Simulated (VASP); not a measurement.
# LaSb (Fm-3m) in VASP: further runs, part 2 of 2

VASP 6.6.1. Earlier steps stand in the parts before.

## (3) Electric field gradients, PBEsol (volume scaled by 0.96)

Input file INCAR:

```
SYSTEM = LaSb
ALGO = Normal
EDIFF = 1E-8
ENCUT = 520
GGA = PS
ISIF = 2
ISMEAR = -1
LASPH = .TRUE.
LCHARG = .FALSE.
LEFG = .TRUE.
LREAL = .FALSE.
LWAVE = .FALSE.
NBANDS = 15
NELM = 80
PREC = Accurate
SIGMA = 0.05
```

Input file KPOINTS:

```
k-points
0
G
  10 10 10
  0 0 0
```

Input file POSCAR:

```
LaSb
1.0
    0.0000000000      3.2011432725      3.2011432725
    3.2011432725      0.0000000000      3.2011432725
    3.2011432725      3.2011432725      0.0000000000
La Sb
1 1
Direct
    0.0000000000      0.0000000000      0.0000000000
    0.5000000000      0.5000000000      0.5000000000
```

Potentials or basis: VASP PAW PBE potentials, release 64 (La, Sb).

The run is started by

```bash
$ cat potpaw_PBE.64/La/POTCAR potpaw_PBE.64/Sb/POTCAR > POTCAR
$ mpirun -np 1 vasp_std > vasp.out
```

OUTCAR:

```text
SYSTEM = LaSb
   EDIFF = 1E-8
   ENCUT = 520
   GGA = PS
   ISIF = 2
   ISMEAR = -1
   LASPH = .TRUE.
   LREAL = .FALSE.
   NELM = 80
   PREC = Accurate

 ion  position               nearest neighbor table
   1  0.000  0.000  0.000-   2 3.20   2 3.20   2 3.20   2 3.20   2 3.20   2 3.20
   2  0.500  0.500  0.500-   1 3.20   1 3.20   1 3.20   1 3.20   1 3.20   1 3.20

  LATTYP: Found a face centered cubic cell.
 ALAT       =     6.4022865450

  Lattice vectors:

 A1 = (   0.0000000000,   3.2011432725,   3.2011432725)
 A2 = (   3.2011432725,   0.0000000000,   3.2011432725)
 A3 = (   3.2011432725,   3.2011432725,   0.0000000000)

Analysis of symmetry for initial positions (statically):
=====================================================================
 Subroutine PRICEL returns:
 Original cell was already a primitive cell.

 Routine SETGRP: Setting up the symmetry group for a
 face centered cubic supercell.

 Subroutine GETGRP returns: Found 48 space group operations
 (whereof 48 operations were pure point group operations)
 out of a pool of 48 trial point group operations.

The static configuration has the point symmetry O_h .

Analysis of symmetry for dynamics (positions and initial velocities):
=====================================================================
 Subroutine PRICEL returns:
 Original cell was already a primitive cell.

 Routine SETGRP: Setting up the symmetry group for a
 face centered cubic supercell.

 Subroutine GETGRP returns: Found 48 space group operations
 (whereof 48 operations were pure point group operations)
 out of a pool of 48 trial point group operations.

The dynamic configuration has the point symmetry O_h .
[... 166 lines left out ...]
     11       8.1997      0.00000
     12       8.9831      0.00000
     13       8.9831      0.00000
     14       9.0940      0.00000
[... 401 lines left out ...]
      2      -9.2852      2.00000
      3      -9.1224      2.00000
      4      -9.1119      2.00000
      5      -1.3451      2.00000
      6       4.8211      2.00000
      7       6.1520      2.00000
      8       6.4646      1.99989
      9       7.2663      0.00403
     10       9.2803      0.00000
     11       9.3187      0.00000
     12       9.3583      0.00000
     13       9.3716      0.00000
     14       9.4872      0.00000
     15       9.6437      0.00000

 [... further k-points ...]
[... 5 lines left out ...]
  --------------------------------------------------------------------------------------
  -------------------------------------------------------------------------------------
  Total        0.5688167      0.5688167      0.5688167      0.0000000      0.0000000     -0.0000000
  in kB       13.8911292     13.8911292     13.8911292      0.0000000      0.0000000     -0.0000000
  external PRESSURE =      13.8911292 kB  Pullay stress =       0.0000000 kB

 VOLUME and BASIS-vectors are now :
 -----------------------------------------------------------------------------
  energy-cutoff  :      520.00
  volume of cell :       65.61
      direct lattice vectors                 reciprocal lattice vectors
     0.000000000  3.201143272  3.201143272    -0.156194196  0.156194196  0.156194196
     3.201143272  0.000000000  3.201143272     0.156194196 -0.156194196  0.156194196
     3.201143272  3.201143272  0.000000000     0.156194196  0.156194196 -0.156194196

 POSITION                                       TOTAL-FORCE (eV/Angst)
 -----------------------------------------------------------------------------------
      0.00000      0.00000      0.00000        -0.000000      0.000000     -0.000000
      3.20114      3.20114      3.20114         0.000000      0.000000      0.000000
 -----------------------------------------------------------------------------------
    total drift:                                0.000000      0.000000      0.000000

  FREE ENERGIE OF THE ION-ELECTRON SYSTEM (eV)
  ---------------------------------------------------
  free  energy   TOTEN  =       -12.4061975237 eV

  energy  without entropy=      -12.4040139954  energy(sigma->0) =      -12.40510576

 Electric field gradients (V/A^2)
---------------------------------------------------------------------
 ion       V_xx      V_yy      V_zz      V_xy      V_xz      V_yz
---------------------------------------------------------------------
   1       0.000     0.000     0.000    -0.000    -0.000    -0.000
   2       0.000     0.000    -0.000    -0.000    -0.000    -0.000
---------------------------------------------------------------------

 Electric field gradients after diagonalization (V/A^2)
 (convention: |V_zz| > |V_xx| > |V_yy|)
----------------------------------------------------------------------
 ion       V_xx      V_yy      V_zz     asymmetry (V_yy - V_xx)/ V_zz
----------------------------------------------------------------------
   1       0.000     0.000    -0.000       0.000
   2       0.000     0.000    -0.000       0.000
----------------------------------------------------------------------

           NMR quadrupolar parameters

 Cq : quadrupolar parameter    Cq=e*Q*V_zz/h
 eta: asymmetry parameters     (V_yy - V_xx)/ V_zz
 Q  : nuclear electric quadrupole moment in mb (millibarn)
----------------------------------------------------------------------
 ion       Cq(MHz)       eta       Q (mb)
----------------------------------------------------------------------
   1      -0.000       0.000       1.000
   2      -0.000       0.000       1.000
----------------------------------------------------------------------
```

OSZICAR:

```text
N       E                     dE             d eps       ncg     rms          rms(c)
DAV:   1     0.130241357407E+03    0.13024E+03   -0.54511E+03  1418   0.126E+03
DAV:   2     0.183246918647E+01   -0.12841E+03   -0.11756E+03  1792   0.187E+02
DAV:   3    -0.117866019023E+02   -0.13619E+02   -0.13149E+02  1980   0.101E+02
DAV:   4    -0.124675779796E+02   -0.68098E+00   -0.67636E+00  2611   0.179E+01
DAV:   5    -0.124883786780E+02   -0.20801E-01   -0.20784E-01  1743   0.293E+00    0.348E+00
DAV:   6    -0.124188133081E+02    0.69565E-01   -0.11836E-01  2126   0.166E+00    0.221E+00
DAV:   7    -0.124038554834E+02    0.14958E-01   -0.70817E-02  2313   0.164E+00    0.612E-01
DAV:   8    -0.124054229030E+02   -0.15674E-02   -0.15101E-02  2393   0.943E-01    0.139E-01
DAV:   9    -0.124057506965E+02   -0.32779E-03   -0.21543E-03  2625   0.361E-01    0.875E-02
DAV:  10    -0.124060836072E+02   -0.33291E-03   -0.10567E-03  2072   0.224E-01    0.352E-02
DAV:  11    -0.124061418515E+02   -0.58244E-04   -0.35298E-04  2769   0.138E-01    0.346E-02
DAV:  12    -0.124061746505E+02   -0.32799E-04   -0.61593E-05  1738   0.502E-02    0.237E-02
DAV:  13    -0.124061955691E+02   -0.20919E-04   -0.10204E-04  2250   0.607E-02    0.111E-02
DAV:  14    -0.124061973305E+02   -0.17614E-05   -0.15728E-05  2536   0.256E-02    0.578E-03
DAV:  15    -0.124061975955E+02   -0.26498E-06   -0.32581E-06  2392   0.119E-02    0.271E-03
DAV:  16    -0.124061975255E+02    0.70057E-07   -0.39437E-07  2171   0.381E-03    0.894E-04
DAV:  17    -0.124061975237E+02    0.17694E-08   -0.24744E-08  1789   0.998E-04
   1 F= -.12406198E+02 E0= -.12405106E+02  d E =-.218353E-02
```

Run time: 75 s. Hardware: 1 thread of Intel Xeon 6975P-C (Granite Rapids), shared host; peak memory 0.24 GiB.

What came out:

```yaml
Free_energy: -12.4062 eV
Pressure: 1.4 GPa
Band_gap_on_the_k_mesh: zero (band 8 reaches 7.22 eV, above the bottom of band 9 at 6.69 eV)
```

Caveat: without QUAD_EFG the Cq values of the log hold for a quadrupole moment of 1 mb, not for the nuclei; the PAW data sets were made with another functional, which shifts forces and pressure a little; spin-orbit coupling is left out, which moves the levels of the heavy elements.

## (4) Electric field gradients, PBEsol (volume scaled by 0.96)

Input file INCAR:

```
ALGO = Normal ; EDIFF = 1E-8
ENCUT = 520 ; GGA = PS
ISIF = 2 ; ISMEAR = -1
LASPH = T ; LCHARG = F
LEFG = T ; LREAL = F
LWAVE = F ; NBANDS = 15
NELM = 100 ; PREC = Accurate
SIGMA = 0.05
```

Input file KPOINTS:

```
k-points
0
Gamma
  10 10 10
```

POSCAR is that of step 3.

Potentials or basis: VASP PAW PBE potentials, release 64 (La, Sb).

The run is started by

```bash
$ cat potpaw_PBE.64/La/POTCAR potpaw_PBE.64/Sb/POTCAR > POTCAR
$ mpirun -np 1 vasp_std > vasp.out
```

OUTCAR:

```text
EDIFF = 1E-8
   ENCUT = 520
   GGA = PS
   ISIF = 2
   ISMEAR = -1
   LASPH = T
   LREAL = F
   NELM = 100
   PREC = Accurate

 ion  position               nearest neighbor table
   1  0.000  0.000  0.000-   2 3.20   2 3.20   2 3.20   2 3.20   2 3.20   2 3.20
   2  0.500  0.500  0.500-   1 3.20   1 3.20   1 3.20   1 3.20   1 3.20   1 3.20

  LATTYP: Found a face centered cubic cell.
 ALAT       =     6.4022865450

  Lattice vectors:

 A1 = (   0.0000000000,   3.2011432725,   3.2011432725)
 A2 = (   3.2011432725,   0.0000000000,   3.2011432725)
 A3 = (   3.2011432725,   3.2011432725,   0.0000000000)

Analysis of symmetry for initial positions (statically):
=====================================================================
 Subroutine PRICEL returns:
 Original cell was already a primitive cell.

 Routine SETGRP: Setting up the symmetry group for a
 face centered cubic supercell.

 Subroutine GETGRP returns: Found 48 space group operations
 (whereof 48 operations were pure point group operations)
 out of a pool of 48 trial point group operations.

The static configuration has the point symmetry O_h .

Analysis of symmetry for dynamics (positions and initial velocities):
=====================================================================
 Subroutine PRICEL returns:
 Original cell was already a primitive cell.

 Routine SETGRP: Setting up the symmetry group for a
 face centered cubic supercell.

 Subroutine GETGRP returns: Found 48 space group operations
 (whereof 48 operations were pure point group operations)
 out of a pool of 48 trial point group operations.

The dynamic configuration has the point symmetry O_h .

 Subroutine INISYM returns: Found 48 space group operations
 (whereof 48 operations are pure point group operations),
 and found     1 'primitive' translations

----------------------------------------------------------------------------------------

                                     Primitive cell

  volume of cell :      65.6063

  direct lattice vectors                    reciprocal lattice vectors
     0.000000000  3.201143272  3.201143272    -0.156194196  0.156194196  0.156194196
     3.201143272  0.000000000  3.201143272     0.156194196 -0.156194196  0.156194196
     3.201143272  3.201143272  0.000000000     0.156194196  0.156194196 -0.156194196

  length of vectors
     4.527100231  4.527100231  4.527100231     0.270536283  0.270536283  0.270536283

  position of ions in fractional coordinates (direct lattice)
     0.000000000  0.000000000  0.000000000
     0.500000000  0.500000000  0.500000000

  ion indices of the primitive-cell ions
   primitive index   ion index
                 1           1
                 2           2

----------------------------------------------------------------------------------------

 KPOINTS: k-points

Automatic generation of k-mesh.
 Grid dimensions read from file:
 generate k-points for:   10   10   10

 Generating k-lattice:

  Cartesian coordinates                     Fractional coordinates (reciprocal lattice)
[... 75 lines left out ...]
   ISMEAR =    -1;   SIGMA  =   0.05  broadening in eV -4-tet -1-fermi 0-gaus
   EFERMI_NEDOS =   21; number of points for ismear=-14 and -15
   IALGO  =     38    algorithm
   IMIX   =      4    mixing-type and parameters
     AMIX     =   0.40;   BMIX     =  1.00
     AMIX_MAG =   1.60;   BMIX_MAG =  1.00
  volume/ion in A,a.u.               =      32.80       221.37
  Fermi-wavevector in a.u.,A,eV,Ry     =   1.022821  1.932852 14.233914  1.046163
  Thomas-Fermi vector in A             =   2.156521
   LORBIT       =      0    0 simple, 1 ext, 2 COOP (PROOUT), +10 PAW based schemes
   GGA     = PS    functional components
   LHFCALC =     F    Hartree Fock is set to
   AEXX    =    0.0000 exact exchange contribution
   IVDW    =     0    specifies the selected vdW correction
   LEPSILON=     F    determine dielectric tensor
   LRPA    =     F    only Hartree local field effects (RPA)
 non-spin polarized calculation
  energy-cutoff  :      520.00
  volume of cell :       65.61
 maximum number of plane-waves:      1807
 NGX is ok and might be reduce to    36
   NGX = 17   NGY = 17   NGZ = 17

 number of electron      16.0000000 magnetization

 Free energy of the ion-electron system (eV)
  ---------------------------------------------------
  ext. energy  EPLUGINS =         0.00000000
  ---------------------------------------------------
  free energy    TOTEN  =       -12.40619752 eV

  energy without entropy =      -12.40401400  energy(sigma->0) =      -12.40510576

 E-fermi :   6.9561     XC(G=0):  -9.7053

 val. band max:        6.8423278087   @ k =   0.1000   0.0000   0.0000
 cond. band min:       6.9732729138   @ k =   0.3000   0.3000   0.0000
 fundamental gap:      0.1309451051
 Fermi energy:         6.9560771556

 k-point     1 :       0.0000    0.0000    0.0000
  band No.  band energies     occupation
      1     -25.3941      2.00000
      2      -9.0245      2.00000
      3      -9.0245      2.00000
      4      -9.0245      2.00000
      5      -2.0948      2.00000
      6       7.2196      0.01023
      7       7.2196      0.01023
      8       7.2196      0.01023
      9       8.1997      0.00000
     10       8.1997      0.00000
     11       8.1997      0.00000
     12       8.9831      0.00000
     13       8.9831      0.00000
     14       9.0940      0.00000
[... 401 lines left out ...]
      2      -9.2852      2.00000
      3      -9.1224      2.00000
      4      -9.1119      2.00000
      5      -1.3451      2.00000
      6       4.8211      2.00000
      7       6.1520      2.00000
      8       6.4646      1.99989
      9       7.2663      0.00403
     10       9.2803      0.00000
     11       9.3187      0.00000
     12       9.3583      0.00000
     13       9.3716      0.00000
     14       9.4872      0.00000
     15       9.6437      0.00000

 [... further k-points ...]
[... 5 lines left out ...]
  --------------------------------------------------------------------------------------
  -------------------------------------------------------------------------------------
  Total        0.5688167      0.5688167      0.5688167      0.0000000      0.0000000     -0.0000000
  in kB       13.8911292     13.8911292     13.8911292      0.0000000      0.0000000     -0.0000000
  external PRESSURE =      13.8911292 kB  Pullay stress =       0.0000000 kB

 VOLUME and BASIS-vectors are now :
 -----------------------------------------------------------------------------
  energy-cutoff  :      520.00
  volume of cell :       65.61
      direct lattice vectors                 reciprocal lattice vectors
     0.000000000  3.201143272  3.201143272    -0.156194196  0.156194196  0.156194196
     3.201143272  0.000000000  3.201143272     0.156194196 -0.156194196  0.156194196
     3.201143272  3.201143272  0.000000000     0.156194196  0.156194196 -0.156194196

 POSITION                                       TOTAL-FORCE (eV/Angst)
 -----------------------------------------------------------------------------------
      0.00000      0.00000      0.00000        -0.000000      0.000000     -0.000000
      3.20114      3.20114      3.20114         0.000000      0.000000      0.000000
 -----------------------------------------------------------------------------------
    total drift:                                0.000000      0.000000      0.000000

  FREE ENERGIE OF THE ION-ELECTRON SYSTEM (eV)
  ---------------------------------------------------
  free  energy   TOTEN  =       -12.4061975237 eV

  energy  without entropy=      -12.4040139954  energy(sigma->0) =      -12.40510576

 Electric field gradients (V/A^2)
---------------------------------------------------------------------
 ion       V_xx      V_yy      V_zz      V_xy      V_xz      V_yz
---------------------------------------------------------------------
   1       0.000     0.000     0.000    -0.000    -0.000    -0.000
   2       0.000     0.000    -0.000    -0.000    -0.000    -0.000
---------------------------------------------------------------------

 Electric field gradients after diagonalization (V/A^2)
 (convention: |V_zz| > |V_xx| > |V_yy|)
----------------------------------------------------------------------
 ion       V_xx      V_yy      V_zz     asymmetry (V_yy - V_xx)/ V_zz
----------------------------------------------------------------------
   1       0.000     0.000    -0.000       0.000
   2       0.000     0.000    -0.000       0.000
----------------------------------------------------------------------

           NMR quadrupolar parameters

 Cq : quadrupolar parameter    Cq=e*Q*V_zz/h
 eta: asymmetry parameters     (V_yy - V_xx)/ V_zz
 Q  : nuclear electric quadrupole moment in mb (millibarn)
----------------------------------------------------------------------
 ion       Cq(MHz)       eta       Q (mb)
----------------------------------------------------------------------
   1      -0.000       0.000       1.000
   2      -0.000       0.000       1.000
----------------------------------------------------------------------
```

OSZICAR:

```text
N       E                     dE             d eps       ncg     rms          rms(c)
DAV:   1     0.130241357407E+03    0.13024E+03   -0.54511E+03  1418   0.126E+03
DAV:   2     0.183246918647E+01   -0.12841E+03   -0.11756E+03  1792   0.187E+02
DAV:   3    -0.117866019023E+02   -0.13619E+02   -0.13149E+02  1980   0.101E+02
DAV:   4    -0.124675779796E+02   -0.68098E+00   -0.67636E+00  2611   0.179E+01
DAV:   5    -0.124883786780E+02   -0.20801E-01   -0.20784E-01  1743   0.293E+00    0.348E+00
DAV:   6    -0.124188133081E+02    0.69565E-01   -0.11836E-01  2126   0.166E+00    0.221E+00
DAV:   7    -0.124038554834E+02    0.14958E-01   -0.70817E-02  2313   0.164E+00    0.612E-01
DAV:   8    -0.124054229030E+02   -0.15674E-02   -0.15101E-02  2393   0.943E-01    0.139E-01
DAV:   9    -0.124057506965E+02   -0.32779E-03   -0.21543E-03  2625   0.361E-01    0.875E-02
DAV:  10    -0.124060836072E+02   -0.33291E-03   -0.10567E-03  2072   0.224E-01    0.352E-02
DAV:  11    -0.124061418515E+02   -0.58244E-04   -0.35298E-04  2769   0.138E-01    0.346E-02
DAV:  12    -0.124061746505E+02   -0.32799E-04   -0.61593E-05  1738   0.502E-02    0.237E-02
DAV:  13    -0.124061955691E+02   -0.20919E-04   -0.10204E-04  2250   0.607E-02    0.111E-02
DAV:  14    -0.124061973305E+02   -0.17614E-05   -0.15728E-05  2536   0.256E-02    0.578E-03
DAV:  15    -0.124061975955E+02   -0.26498E-06   -0.32581E-06  2392   0.119E-02    0.271E-03
DAV:  16    -0.124061975255E+02    0.70057E-07   -0.39437E-07  2171   0.381E-03    0.894E-04
DAV:  17    -0.124061975237E+02    0.17694E-08   -0.24744E-08  1789   0.998E-04
   1 F= -.12406198E+02 E0= -.12405106E+02  d E =-.218353E-02
```

Wall time 79 s (1 thread of Intel Xeon 6975P-C (Granite Rapids), shared host); peak memory 0.24 GiB.

What came out:

- Free energy: -12.4062 eV
- Pressure: 1.4 GPa
- Band gap on the k mesh: zero (band 8 reaches 7.22 eV, above the bottom of band 9 at 6.69 eV)

Caveat: without QUAD_EFG the Cq values of the log hold for a quadrupole moment of 1 mb, not for the nuclei; the PAW data sets were made with another functional, which shifts forces and pressure a little; spin-orbit coupling is left out, which moves the levels of the heavy elements.
